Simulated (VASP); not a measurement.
Energy against volume of HgS (zinc blende). Calculation: PBE0 hybrid, VASP's PBE PAW potentials (set 64) (plane waves; VASP).

| V (Å³/atom) | E (eV/atom) |
|---|---|
| 24.577 | -3.19452 |
| 25.387 | -3.20864 |
| 26.197 | -3.21174 |
| 27.007 | -3.20568 |
| 27.818 | -3.19197 |

Question: Fit a third-order Birch-Murnaghan equation of state.

Answer: 
```yaml
volume_per_atom: 26.04 Å^3/atom
bulk_modulus: 60.2 GPa
pressure_derivative_of_the_bulk_modulus: 4.85
lattice_constant_a: 5.928 Å
```

Measured: a 5.841 Å at 295 K (computed value off by +1.5 %), as given by Cardona et al., (2009), arXiv:0908.2634. The calculation is for a static lattice, while the measured a holds thermal and zero-point effects, which are part of the difference.

The compound is HgS in the zinc blende structure, metacinnabar; cinnabar is the stable form. It was relaxed first. The cell's shape comes from a PBE relaxation.
